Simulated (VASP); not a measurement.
# CsMg3 (Pmm2) in VASP: further runs

One crystal, CsMg3, is run at these levels: LDA; tasks: relaxation of cell and atoms.

Program: VASP 6.6.1. These are calculated values, not measurements. Logs are shortened: lines on timing, memory, paths and dates and some standing lists are left out, and cuts for length are marked.

## 1. The crystal as given

It takes space group Pmm2 (No. 25, orthorhombic). The conventional cell has a = 3.753 Å, b = 4.901 Å, c = 8.435 Å, α = 90.00°, β = 90.00°, γ = 90.00°. Cs (site symmetry mm2) is surrounded by 2 Cs at 3.75 Å and 6 Mg at 4.05 to 4.09 Å. Mg (site symmetry mm2) is surrounded by 6 Mg at 3.15 to 3.17 Å. Mg (site symmetry mm2) has 4 Mg at 3.05 to 3.15 Å as nearest neighbours. Mg (site symmetry mm2) has 6 Mg at 3.05 to 3.17 Å as nearest neighbours.

The cell comes from a database or a generator and needn't be the stable form of this composition.

## 2. Relaxation of cell and atoms, LDA, target pressure 2 GPa, at which the enthalpy is minimised

Input file INCAR:

```
SYSTEM = CsMg3
PREC     = Accurate       ! precision mode
ENCUT    = 600            ! plane-wave cutoff, eV
EDIFF    = 1E-7           ! SCF threshold, eV
ISMEAR   = -1             ! smearing method
SIGMA    = 0.05           ! smearing width, eV
LREAL    = .FALSE.        ! projectors in reciprocal space
LASPH    = .TRUE.         ! aspherical terms in the spheres
NELM     = 100            ! most SCF steps
ALGO     = Normal         ! electronic algorithm
ISIF     = 3              ! what is computed and relaxed
LWAVE    = .FALSE.        ! write WAVECAR
LCHARG   = .FALSE.        ! write CHGCAR
IBRION   = 2              ! ionic algorithm
NSW      = 40             ! ionic steps
EDIFFG   = -0.01          ! ionic threshold
PSTRESS  = 20
```

Input file KPOINTS:

```
regular mesh
0
G
  5 5 3
  0 0 0
```

Input file POSCAR:

```
CsMg3
1.0
    3.7526040000      0.0000000000      0.0000000000
    0.0000000000      4.9007570000      0.0000000000
    0.0000000000      0.0000000000      8.4345170000
Cs Mg
1 3
Direct
    0.5000000000      0.0000000000      0.1375930000
    0.5000000000      0.5000000000      0.7490380000
    0.0000000000      0.5000000000      0.4491800000
    0.0000000000      0.0000000000      0.6641890000
```

Potentials or basis: VASP PAW LDA potentials, release 64 (Cs_sv, Mg).

The run is started by

```sh
$ cat potpaw_LDA.64/Cs_sv/POTCAR potpaw_LDA.64/Mg/POTCAR > POTCAR
$ mpirun -np 1 vasp_std > vasp.out
```

OUTCAR:

```text
SYSTEM = CsMg3
   PREC = Accurate
   ENCUT = 600
   EDIFF = 1E-7
   ISMEAR = -1
   LREAL = .FALSE.
   LASPH = .TRUE.
   NELM = 100
   ISIF = 3
   IBRION = 2
   NSW = 40
   EDIFFG = -0.01
   PSTRESS = 20

 ion  position               nearest neighbor table
   1  0.500  0.000  0.138-
   2  0.500  0.500  0.749-   3 3.15   3 3.15   4 3.17   4 3.17   4 3.17   4 3.17
   3  0.000  0.500  0.449-   4 3.05   4 3.05   2 3.15   2 3.15
   4  0.000  0.000  0.664-   3 3.05   3 3.05   2 3.17   2 3.17   2 3.17   2 3.17

  LATTYP: Found a simple orthorhombic cell.
 ALAT       =     3.7526040000
 B/A-ratio  =     1.3059616735
 C/A-ratio  =     2.2476437695

  Lattice vectors:

 A1 = (   3.7526040000,   0.0000000000,   0.0000000000)
 A2 = (   0.0000000000,   4.9007570000,   0.0000000000)
 A3 = (   0.0000000000,   0.0000000000,   8.4345170000)

Analysis of symmetry for initial positions (statically):
=====================================================================
 Subroutine PRICEL returns:
 Original cell was already a primitive cell.

 Routine SETGRP: Setting up the symmetry group for a
 simple orthorhombic supercell.

 Subroutine GETGRP returns: Found  4 space group operations
 (whereof  4 operations were pure point group operations)
 out of a pool of  8 trial point group operations.

The static configuration has the point symmetry C_2v.

Analysis of symmetry for dynamics (positions and initial velocities):
=====================================================================
 Subroutine PRICEL returns:
 Original cell was already a primitive cell.

 Routine SETGRP: Setting up the symmetry group for a
 simple orthorhombic supercell.

 Subroutine GETGRP returns: Found  4 space group operations
 (whereof  4 operations were pure point group operations)
 out of a pool of  8 trial point group operations.

The dynamic configuration has the point symmetry C_2v.

 Subroutine INISYM returns: Found  4 space group operations
 (whereof  4 operations are pure point group operations),
 and found     1 'primitive' translations

----------------------------------------------------------------------------------------

                                     Primitive cell

  volume of cell :     155.1158

  direct lattice vectors                    reciprocal lattice vectors
     3.752604000  0.000000000  0.000000000     0.266481622  0.000000000  0.000000000
     0.000000000  4.900757000  0.000000000     0.000000000  0.204050109  0.000000000
     0.000000000  0.000000000  8.434517000     0.000000000  0.000000000  0.118560434

  length of vectors
     3.752604000  4.900757000  8.434517000     0.266481622  0.204050109  0.118560434

  position of ions in fractional coordinates (direct lattice)
     0.500000000  0.000000000  0.137593000
     0.500000000  0.500000000  0.749038000
     0.000000000  0.500000000  0.449180000
     0.000000000  0.000000000  0.664189000

  ion indices of the primitive-cell ions
   primitive index   ion index
                 1           1
                 2           2
                 3           3
                 4           4

----------------------------------------------------------------------------------------

 KPOINTS: regular mesh

Automatic generation of k-mesh.
 Grid dimensions read from file:
 generate k-points for:    5    5    3

 Generating k-lattice:

  Cartesian coordinates                     Fractional coordinates (reciprocal lattice)
     0.053296324  0.000000000  0.000000000     0.200000000  0.000000000  0.000000000
     0.000000000  0.040810022  0.000000000     0.000000000  0.200000000  0.000000000
     0.000000000  0.000000000  0.039520145     0.000000000  0.000000000  0.333333333

  Length of vectors
     0.053296324  0.040810022  0.039520145

  Shift w.r.t. Gamma in fractional coordinates (k-lattice)
     0.000000000  0.000000000  0.000000000

 Subroutine IBZKPT returns following result:
 ===========================================

 Found     18 irreducible k-points:

 Following reciprocal coordinates:
            Coordinates               Weight
  0.000000  0.000000  0.000000      1.000000
  0.200000  0.000000  0.000000      2.000000
  0.400000  0.000000  0.000000      2.000000
  0.000000  0.200000  0.000000      2.000000
  0.200000  0.200000  0.000000      4.000000
  0.400000  0.200000  0.000000      4.000000
[... 10 lines left out ...]
  0.200000  0.400000  0.333333      8.000000
  0.400000  0.400000  0.333333      8.000000
   k-points           NKPTS =     18   k-points in BZ     NKDIM =     18   number of bands    NBANDS=     11
   number of dos      NEDOS =    301   number of ions     NIONS =      4
   total plane-waves  NPLWV =  84000
   dimension x,y,z NGX =    30 NGY =   40 NGZ =   70
   dimension x,y,z NGXF=    60 NGYF=   80 NGZF=  140
   ions per type =               1   3
   NGX,Y,Z   is equivalent  to a cutoff of  13.29, 13.57, 13.80 a.u.
   NGXF,Y,Z  is equivalent  to a cutoff of  26.58, 27.14, 27.59 a.u.
 SYSTEM =  CsMg3
   PREC   = accura    normal or accurate (medium, high low for compatibility)
   ISTART =      0    job   : 0-new  1-cont  2-samecut
   ICHARG =      2    charge: 1-file 2-atom 10-const
   ISPIN  =      1    spin polarized calculation?
   LNONCOLLINEAR =      F non collinear calculations
   LSORBIT =      F    spin-orbit coupling
   LASPH  =      T    aspherical Exc in radial PAW
   ENCUT  =  600.0 eV  44.10 Ry    6.64 a.u.   7.49  9.79 16.85*2*pi/ulx,y,z
   NELM   =    100;   NELMIN=  2; NELMDL= -5     # of ELM steps
   EDIFF  = 0.1E-06   stopping-criterion for ELM
   LREAL  =      F    real-space projection
   EDIFFG = -.1E-01   stopping-criterion for IOM
   NSW    =     40    number of steps for IOM
   IBRION =      2    ionic relax: 0-MD 1-quasi-New 2-CG
   NFREE  =      1    steps in history (QN), initial steepest desc. (CG)
   ISIF   =      3    stress and relaxation
   ISYM   =      2    0-nonsym 1-usesym 2-fastsym
   POTIM  = 0.5000    time-step for ionic-motion
   TEBEG  =    0.0;   TEEND  =   0.0 temperature during run
   PSTRESS=   20.0 pullay stress
   NELECT =      15.0000    total number of electrons
   NUPDOWN=      -1.0000    fix difference up-down
   EMIN   =  10.00;   EMAX   =-10.00  energy-range for DOS
   EFERMI =   0.00;   METHOD = LEGACY
   ISMEAR =    -1;   SIGMA  =   0.05  broadening in eV -4-tet -1-fermi 0-gaus
   EFERMI_NEDOS =   21; number of points for ismear=-14 and -15
   IALGO  =     38    algorithm
   IMIX   =      4    mixing-type and parameters
     AMIX     =   0.40;   BMIX     =  1.00
     AMIX_MAG =   1.60;   BMIX_MAG =  1.00
  volume/ion in A,a.u.               =      38.78       261.69
  Fermi-wavevector in a.u.,A,eV,Ry     =   0.751427  1.419990  7.682419  0.564642
  Thomas-Fermi vector in A             =   1.848405
   LORBIT       =      0    0 simple, 1 ext, 2 COOP (PROOUT), +10 PAW based schemes
   GGA     = CA    functional components
   LHFCALC =     F    Hartree Fock is set to
   AEXX    =    0.0000 exact exchange contribution
   IVDW    =     0    specifies the selected vdW correction
   LEPSILON=     F    determine dielectric tensor
   LRPA    =     F    only Hartree local field effects (RPA)
 conjugate gradient relaxation of ions
 non-spin polarized calculation
  energy-cutoff  :      600.00
  volume of cell :      155.12
 maximum number of plane-waves:      5208
 NGX is ok and might be reduce to    30
   NGX = 15   NGY = 19   NGZ = 33

--------------------------------------- Ionic step        1  -------------------------------------------

 number of electron      14.9999999 magnetization

 Free energy of the ion-electron system (eV)
  ---------------------------------------------------
  ext. energy  EPLUGINS =         0.00000000
  ---------------------------------------------------
  free energy    TOTEN  =        -5.50259775 eV

  energy without entropy =       -5.47780794  energy(sigma->0) =       -5.49020285

------------------------ aborting loop because EDIFF is reached ----------------------------------------

  FORCE on cell =-STRESS in cart. coord.  units (eV):
  Direction    XX          YY          ZZ          XY          YZ          ZX
  --------------------------------------------------------------------------------------
  -------------------------------------------------------------------------------------
  Total       -2.2555653     -0.6903861     -1.2967183      0.0000000      0.0000000      0.0000000
  in kB      -23.2975288     -7.1309349    -13.3936854      0.0000000      0.0000000      0.0000000
  external PRESSURE =     -34.6073830 kB  Pullay stress =      20.0000000 kB
[... 99 lines left out ...]
  FREE ENERGIE OF THE ION-ELECTRON SYSTEM (eV)
  ---------------------------------------------------
  free  energy   TOTEN  =        -5.5483653210 eV

  energy  without entropy=       -5.5252462971  energy(sigma->0) =       -5.53680581

  enthalpy is  TOTEN    =        -3.9634917495 eV   P V=        1.5848735714

[... ionic steps 4 to 17 ...]

--------------------------------------- Ionic step       18  -------------------------------------------

 number of electron      14.9999999 magnetization

------------------------ aborting loop because EDIFF is reached ----------------------------------------

  FORCE on cell =-STRESS in cart. coord.  units (eV):
  Direction    XX          YY          ZZ          XY          YZ          ZX
  --------------------------------------------------------------------------------------
  -------------------------------------------------------------------------------------
  Total        1.4152616      1.5627068      1.5105531      0.0000000      0.0000000      0.0000000
  in kB       19.0473043     21.0316950     20.3297853      0.0000000      0.0000000      0.0000000
  external PRESSURE =       0.1362615 kB  Pullay stress =      20.0000000 kB
[... 65 lines left out ...]
  enthalpy is  TOTEN    =        -4.0773234453 eV   P V=        1.4842014098

--------------------------------------- Ionic step       20  -------------------------------------------

 number of electron      14.9999999 magnetization

 Free energy of the ion-electron system (eV)
  ---------------------------------------------------
  ext. energy  EPLUGINS =         0.00000000
  ---------------------------------------------------
  free energy    TOTEN  =        -5.56180843 eV

  energy without entropy =       -5.55095557  energy(sigma->0) =       -5.55638200

 E-fermi :   2.4251     XC(G=0):  -8.4526

 val. band max:        2.3097437038   @ k =   0.2000   0.0000   0.3333
 cond. band min:       2.5053899638   @ k =   0.2000   0.4000   0.3333
 fundamental gap:      0.1956462600
 Fermi energy:         2.4250595856

 k-point     1 :       0.0000    0.0000    0.0000
  band No.  band energies     occupation
      1     -20.6515      2.00000
      2      -7.6563      2.00000
      3      -7.4682      2.00000
      4      -5.7806      2.00000
      5      -3.4041      2.00000
      6       0.7158      2.00000
      7       1.2220      2.00000
      8       2.1573      1.99060
      9       2.8281      0.00063
     10       3.7636      0.00000
     11       4.5561      0.00000
[... 267 lines left out ...]
  FREE ENERGIE OF THE ION-ELECTRON SYSTEM (eV)
  ---------------------------------------------------
  free  energy   TOTEN  =        -5.5618084255 eV

  energy  without entropy=       -5.5509555687  energy(sigma->0) =       -5.55638200

  enthalpy is  TOTEN    =        -4.0773303501 eV   P V=        1.4844780754

 reached required accuracy - stopping structural energy minimisation
```

It took 4.1 min on 1 thread of Intel Xeon Platinum 8488C (Sapphire Rapids), shared host; peak memory 0.25 GiB.

What came out:

- Free energy: -5.5618 eV
- Relaxed volume: 29.73 Å³/atom
- Relaxed cell: a = 3.360 Å, b = 5.021 Å, c = 7.048 Å, α = 90.00°, β = 90.00°, γ = 90.00°
- Space group after relaxing (to 0.05 Å): Pmm2 (No. 25)
- Energy change on relaxing (the enthalpy is what falls): -14.8 meV/atom
- Ionic steps: 20
- Pressure after relaxing: 2.0 GPa
- Largest force after relaxing: 0.008 eV/Å
- Band gap on the k mesh: none (metal or under the smearing width)

Forces on the atoms (eV/Å):
```
Cs   0.000  0.000 -0.007
Mg   0.000  0.000  0.004
Mg   0.000  0.000 -0.004
Mg   0.000  0.000  0.008
```

The path:
```tsv
step	energy change (eV)	largest force (eV/Å)	pressure (GPa)	volume (Å³)
1	0.0000	0.0974	-1.46	155.12
2	-0.0969	0.2007	0.23	137.05
3	-0.0458	0.3826	1.82	126.96
4	-0.0248	0.4220	2.18	125.14
5	-0.0464	0.3339	2.14	124.26
6	-0.0458	0.2522	2.17	122.57
7	-0.0713	0.1266	1.86	122.80
8	-0.0878	0.1347	1.50	123.06
9	-0.0560	0.1171	2.13	119.79
10	-0.0547	0.1167	2.15	119.69
11	-0.0577	0.0952	2.14	119.50
12	-0.0552	0.1057	2.14	118.88
13	-0.0582	0.0647	2.13	119.08
14	-0.0576	0.0736	2.13	119.02
15	-0.0727	0.0443	1.81	120.09
16	-0.0701	0.0498	1.88	119.87
17	-0.0604	0.0261	2.02	119.03
18	-0.0606	0.0265	2.01	119.05
19	-0.0589	0.0086	2.00	118.90
20	-0.0592	0.0080	2.00	118.92
```

Final structure:
```
Cs Mg
1.0
     3.36048    0.00000    0.00000
     0.00000    5.02122    0.00000
     0.00000    0.00000    7.04764
Cs Mg
1 3
Direct
  0.50000 0.00000 0.14035
  0.50000 0.50000 0.77390
  0.00000 0.50000 0.43190
  0.00000 0.00000 0.65385
```

Caveat: the cell is relaxed towards a set pressure, so the enthalpy falls and the energy may rise; the volume moved by over 15 % at a fixed basis, so the end points are rough. Spin-orbit coupling is left out, which matters for the levels of Cs.

## 3. Relaxation of cell and atoms, LDA, target pressure 5 GPa, at which the enthalpy is minimised

Changes to INCAR since step 2:

```diff
@@ -16,2 +16,2 @@
 EDIFFG   = -0.01          ! ionic threshold
-PSTRESS  = 20
+PSTRESS  = 50
```

KPOINTS is that of step 2.

POSCAR is that of step 2.

Potentials or basis: VASP PAW LDA potentials, release 64 (Cs_sv, Mg).

The run is started by

```sh
$ cat potpaw_LDA.64/Cs_sv/POTCAR potpaw_LDA.64/Mg/POTCAR > POTCAR
$ mpirun -np 1 vasp_std > vasp.out
```

Run time: 4.4 min. Hardware: 1 thread of Intel Xeon Platinum 8488C (Sapphire Rapids), shared host; peak memory 0.26 GiB.

It converged, with:

| Item | Value |
| --- | --- |
| Free energy | -5.2800 eV |
| Relaxed volume | 26.36 Å³/atom |
| Relaxed cell | a = 3.243 Å, b = 4.999 Å, c = 6.505 Å, α = 90.00°, β = 90.00°, γ = 90.00° |
| Space group after relaxing (to 0.05 Å) | Pmm2 (No. 25) |
| Energy change on relaxing (the enthalpy is what falls) | +55.6 meV/atom |
| Ionic steps | 22 |
| Pressure after relaxing | 5.0 GPa |
| Largest force after relaxing | 0.009 eV/Å |
| Band gap on the k mesh | none (metal or under the smearing width) |

Forces in eV/Å, atoms in the order of the input:
```
Cs   0.000  0.000 -0.003
Mg   0.000  0.000  0.009
Mg   0.000  0.000 -0.009
Mg   0.000  0.000  0.003
```

The path:
```tsv
step	energy change (eV)	largest force (eV/Å)	pressure (GPa)	volume (Å³)
1	0.0000	0.0974	-1.46	155.12
2	0.0266	0.4992	2.74	122.58
3	0.2021	0.7188	4.78	114.74
4	0.2360	0.7553	5.12	113.62
5	0.2022	0.5730	5.14	112.32
6	0.2334	0.3626	5.44	109.37
7	0.1594	0.1896	4.66	110.14
8	0.1322	0.2037	4.19	110.66
9	0.2179	0.1805	5.14	107.17
10	0.2856	0.1753	5.81	104.86
11	0.2927	0.1819	5.91	104.19
12	0.3227	0.1832	6.20	102.86
13	0.2526	0.1411	5.43	104.65
14	0.2079	0.1118	4.89	105.98
15	0.2099	0.0856	4.92	105.89
16	0.2162	0.0176	4.98	105.65
17	0.2173	0.0074	4.99	105.62
18	0.2188	0.0080	5.00	105.57
19	0.2211	0.0145	5.02	105.49
20	0.2200	0.0140	4.99	105.52
21	0.2193	0.0137	4.97	105.55
22	0.2226	0.0094	5.00	105.44
```

Final structure:
```
CELL_PARAMETERS angstrom
3.24277 0.00000 0.00000
0.00000 4.99877 0.00000
0.00000 0.00000 6.50466
ATOMIC_POSITIONS crystal
Cs 0.50000 0.00000 0.14213
Mg 0.50000 0.50000 0.78890
Mg 0.00000 0.50000 0.41707
Mg 0.00000 0.00000 0.65191
```

Levels at points of the mesh, in eV from the Fermi level:
| k point | band 4 | band 5 | band 6 | band 7 | band 8 | band 9 | band 10 | band 11 |
| --- | --- | --- | --- | --- | --- | --- | --- | --- |
| (0.00, 0.00, 0.00) | -7.73 | -6.04 | -1.78 | -1.04 | -0.35 | 0.44 | 1.08 | 2.26 |

Caveat: the cell is relaxed towards a set pressure, so the enthalpy falls and the energy may rise; the volume moved by over 15 % at a fixed basis, so the end points are rough.

[end of part 1 of 2]
